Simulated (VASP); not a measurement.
# ScHg (Pm-3m) in VASP: a series of runs, part 2 of 2

VASP 6.6.1. Earlier steps stand in the parts before.

**5. Single point, PBEsol**

This run uses another cell than the first one, of 19.48 Å³/atom.

File INCAR:

```
SYSTEM = ScHg
PREC     = Accurate       ! precision mode
ENCUT    = 520            ! plane-wave cutoff, eV
EDIFF    = 1E-6           ! SCF threshold, eV
ISMEAR   = -1             ! smearing method
SIGMA    = 0.05           ! smearing width, eV
LREAL    = .FALSE.        ! projectors in reciprocal space
LASPH    = .TRUE.         ! aspherical terms in the spheres
NELM     = 80             ! most SCF steps
ALGO     = Normal         ! electronic algorithm
ISIF     = 2              ! what is computed and relaxed
LWAVE    = .FALSE.        ! write WAVECAR
LCHARG   = .TRUE.         ! write CHGCAR
GGA      = PS             ! functional
LELF     = .TRUE.         ! ELF
LVHAR    = .TRUE.       
NBANDS   = 18             ! bands
```

File KPOINTS:

```
regular mesh
0
G
  14 14 14
  0 0 0
```

File POSCAR:

```
ScHg
1.0
    3.3898205249      0.0000000000      0.0000000000
    0.0000000000      3.3898205249      0.0000000000
    0.0000000000      0.0000000000      3.3898205249
Sc Hg
1 1
Direct
    0.5000000000      0.5000000000      0.5000000000
    0.0000000000      0.0000000000      0.0000000000
```

The run is started by

```
$ cat potpaw_PBE.64/Sc_sv/POTCAR potpaw_PBE.64/Hg/POTCAR > POTCAR
$ mpirun -np 1 vasp_std > vasp.out
```

It took 70 s on 1 thread of Intel Xeon 8259CL, shared host; peak memory 0.23 GiB.

The run converged. Its results:

```yaml
Free_energy: -8.2017 eV
Pressure: 7.2 GPa
Band_gap_on_the_k_mesh: zero (an odd number of electrons rules out a gap without spin polarisation)
```

Levels at points of the mesh, in eV from the Fermi level:
```
           k point  band 10  band 11  band 12  band 13  band 14  band 15
(0.00, 0.00, 0.00)    -7.36     0.35     0.35     2.74     2.74     2.74
(0.50, 0.00, 0.00)    -5.13    -4.13    -0.11     0.82     0.82     2.47
(0.50, 0.50, 0.00)    -4.17    -1.06    -1.06     0.69     2.30     2.30
(0.50, 0.50, 0.50)    -2.03    -2.03    -2.03    -0.64     3.33     3.33
```

Caveat: the cell stands under pressure; the PAW data sets were made with another functional, which shifts forces and pressure a little; spin-orbit coupling is left out, which moves the levels of the heavy elements.

**6. Single point, PBEsol**

This run uses another cell than the first one, of 20.00 Å³/atom.

File INCAR:

```
PREC = Accurate
ENCUT = 520
EDIFF = 1E-6
ISMEAR = -1
SIGMA = 0.05
LREAL = False
LASPH = True
NELM = 100
ALGO = Normal
ISIF = 2
LWAVE = False
LCHARG = False
GGA = PS
NBANDS = 18
```

File KPOINTS:

```
regular mesh
0
Gamma
  14 14 14
```

File POSCAR:

```
ScHg
1.0
    3.4200612197      0.0000000000      0.0000000000
    0.0000000000      3.4200612197      0.0000000000
    0.0000000000      0.0000000000      3.4200612197
Sc Hg
1 1
Direct
    0.5000000000      0.5000000000      0.5000000000
    0.0000000000      0.0000000000      0.0000000000
```

Potentials or basis: VASP PAW PBE potentials, release 64 (Sc_sv, Hg).

The run is started by

```
$ cat potpaw_PBE.64/Sc_sv/POTCAR potpaw_PBE.64/Hg/POTCAR > POTCAR
$ mpirun -np 1 vasp_std > vasp.out
```

OUTCAR:

```text
PREC = Accurate
   ENCUT = 520
   EDIFF = 1E-6
   ISMEAR = -1
   LREAL = False
   LASPH = True
   NELM = 100
   ISIF = 2
   GGA = PS

 ion  position               nearest neighbor table
   1  0.500  0.500  0.500-   2 2.96   2 2.96   2 2.96   2 2.96   2 2.96   2 2.96   2 2.96   2 2.96

   2  0.000  0.000  0.000-   1 2.96   1 2.96   1 2.96   1 2.96   1 2.96   1 2.96   1 2.96   1 2.96

  LATTYP: Found a simple cubic cell.
 ALAT       =     3.4200612197

  Lattice vectors:

 A1 = (   3.4200612197,   0.0000000000,   0.0000000000)
 A2 = (   0.0000000000,   3.4200612197,   0.0000000000)
 A3 = (   0.0000000000,   0.0000000000,   3.4200612197)

Analysis of symmetry for initial positions (statically):
=====================================================================
 Subroutine PRICEL returns:
 Original cell was already a primitive cell.

 Routine SETGRP: Setting up the symmetry group for a
 simple cubic supercell.

 Subroutine GETGRP returns: Found 48 space group operations
[... 154 lines left out ...]

 number of electron      22.9999996 magnetization

 Free energy of the ion-electron system (eV)
  ---------------------------------------------------
  ext. energy  EPLUGINS =         0.00000000
  ---------------------------------------------------
  free energy    TOTEN  =        -8.23996544 eV

  energy without entropy =       -8.22116469  energy(sigma->0) =       -8.23056507

 E-fermi :   4.8525     XC(G=0): -11.4397

 val. band max:        4.8522397657   @ k =   0.4286   0.2857   0.0000
 cond. band min:       4.8546542947   @ k =   0.3571   0.0000   0.0000
 fundamental gap:      0.0024145290
 Fermi energy:         4.8525445697

 k-point     1 :       0.0000    0.0000    0.0000
  band No.  band energies     occupation
      1     -44.8948      2.00000
      2     -23.5579      2.00000
      3     -23.5579      2.00000
      4     -23.5579      2.00000
      5      -4.0909      2.00000
      6      -3.3907      2.00000
[... 481 lines left out ...]
      5      -3.2070      2.00000
      6      -2.9757      2.00000
[... 10 lines left out ...]
     17      10.6478      0.00000
     18      14.3040      0.00000

 [... further k-points ...]
[... 5 lines left out ...]
  --------------------------------------------------------------------------------------
  -------------------------------------------------------------------------------------
  Total        1.0522400      1.0522400      1.0522400      0.0000000     -0.0000000     -0.0000000
  in kB       42.1428356     42.1428356     42.1428356      0.0000000     -0.0000000     -0.0000000
  external PRESSURE =      42.1428356 kB  Pullay stress =       0.0000000 kB

 VOLUME and BASIS-vectors are now :
 -----------------------------------------------------------------------------
  energy-cutoff  :      520.00
  volume of cell :       40.00
      direct lattice vectors                 reciprocal lattice vectors
     3.420061220  0.000000000  0.000000000     0.292392427  0.000000000  0.000000000
     0.000000000  3.420061220  0.000000000     0.000000000  0.292392427  0.000000000
     0.000000000  0.000000000  3.420061220     0.000000000  0.000000000  0.292392427

 POSITION                                       TOTAL-FORCE (eV/Angst)
 -----------------------------------------------------------------------------------
      1.71003      1.71003      1.71003         0.000000      0.000000      0.000000
      0.00000      0.00000      0.00000         0.000000      0.000000      0.000000
 -----------------------------------------------------------------------------------
    total drift:                                0.000000      0.000000      0.000000

  FREE ENERGIE OF THE ION-ELECTRON SYSTEM (eV)
  ---------------------------------------------------
  free  energy   TOTEN  =        -8.2399654410 eV

  energy  without entropy=       -8.2211646939  energy(sigma->0) =       -8.23056507
```

OSZICAR:

```text
N       E                     dE             d eps       ncg     rms          rms(c)
DAV:   1     0.250436657271E+03    0.25044E+03   -0.11964E+04  4368   0.135E+03
DAV:   2     0.169387102208E+01   -0.24874E+03   -0.24274E+03  4416   0.418E+02
DAV:   3    -0.912796558845E+01   -0.10822E+02   -0.10601E+02  5524   0.105E+02
DAV:   4    -0.930737377574E+01   -0.17941E+00   -0.17882E+00  5794   0.134E+01
DAV:   5    -0.930976912626E+01   -0.23954E-02   -0.23953E-02  5684   0.138E+00    0.796E+00
DAV:   6    -0.834837216426E+01    0.96140E+00   -0.20439E+00  5620   0.165E+01    0.328E+00
DAV:   7    -0.824896881987E+01    0.99403E-01   -0.33954E-01  5674   0.582E+00    0.185E+00
DAV:   8    -0.824067870467E+01    0.82901E-02   -0.19259E-02  5604   0.171E+00    0.360E-01
DAV:   9    -0.824002840525E+01    0.65030E-03   -0.42335E-03  5738   0.677E-01    0.721E-02
DAV:  10    -0.823996418708E+01    0.64218E-04   -0.77185E-04  5612   0.325E-01    0.355E-02
DAV:  11    -0.823996603463E+01   -0.18475E-05   -0.71220E-05  5588   0.107E-01    0.121E-02
DAV:  12    -0.823996544102E+01    0.59360E-06   -0.22202E-06  4182   0.184E-02
   1 F= -.82399654E+01 E0= -.82305651E+01  d E =-.188007E-01
```

Wall time 70 s (1 thread of Intel Xeon 8259CL, shared host); peak memory 0.23 GiB.

What came out:

- Free energy: -8.2400 eV
- Pressure: 4.2 GPa
- Band gap on the k mesh: zero (an odd number of electrons rules out a gap without spin polarisation)

Levels at points of the mesh, in eV from the Fermi level:
```csv
k point,band 10,band 11,band 12,band 13,band 14,band 15
"(0.00, 0.00, 0.00)",-7.29,0.34,0.34,2.64,2.64,2.64
"(0.50, 0.00, 0.00)",-5.11,-4.05,-0.08,0.81,0.81,2.39
"(0.50, 0.50, 0.00)",-4.14,-1.05,-1.05,0.65,2.21,2.21
"(0.50, 0.50, 0.50)",-1.95,-1.95,-1.95,-0.73,3.21,3.21
```

Caveat: the cell stands under pressure; the PAW data sets were made with another functional, which shifts forces and pressure a little; spin-orbit coupling is left out, which moves the levels of the heavy elements.

**7. The runs side by side**

| task | cell | cutoff (eV) | gap on the mesh (eV) | pressure (GPa) |
| --- | --- | --- | --- | --- |
| relaxation of cell and atoms | relaxed from a = 3.480 Å, 2 atoms | 600 | none | 0.0 |
| single point | a = 3.323 Å, 2 atoms | 520 | none | 15.4 |
| single point | a = 3.362 Å, 2 atoms | 520 | none | 10.4 |
| single point | a = 3.390 Å, 2 atoms | 520 | none | 7.2 |
| single point | a = 3.420 Å, 2 atoms | 520 | none | 4.2 |

Alike in all rows: level PBEsol; potentials or basis VASP PAW PBE potentials, release 64 (Sc_sv, Hg); no spin polarisation; k mesh 14 × 14 × 14; smearing fermi-dirac 0.05 eV.

Caveats: the PAW data sets were made with another functional, which shifts forces and pressure a little; spin-orbit coupling is left out, which moves the levels of the heavy elements; the cell stands under pressure (at least some runs).

Absolute energies hang on the potentials; compare differences alone.
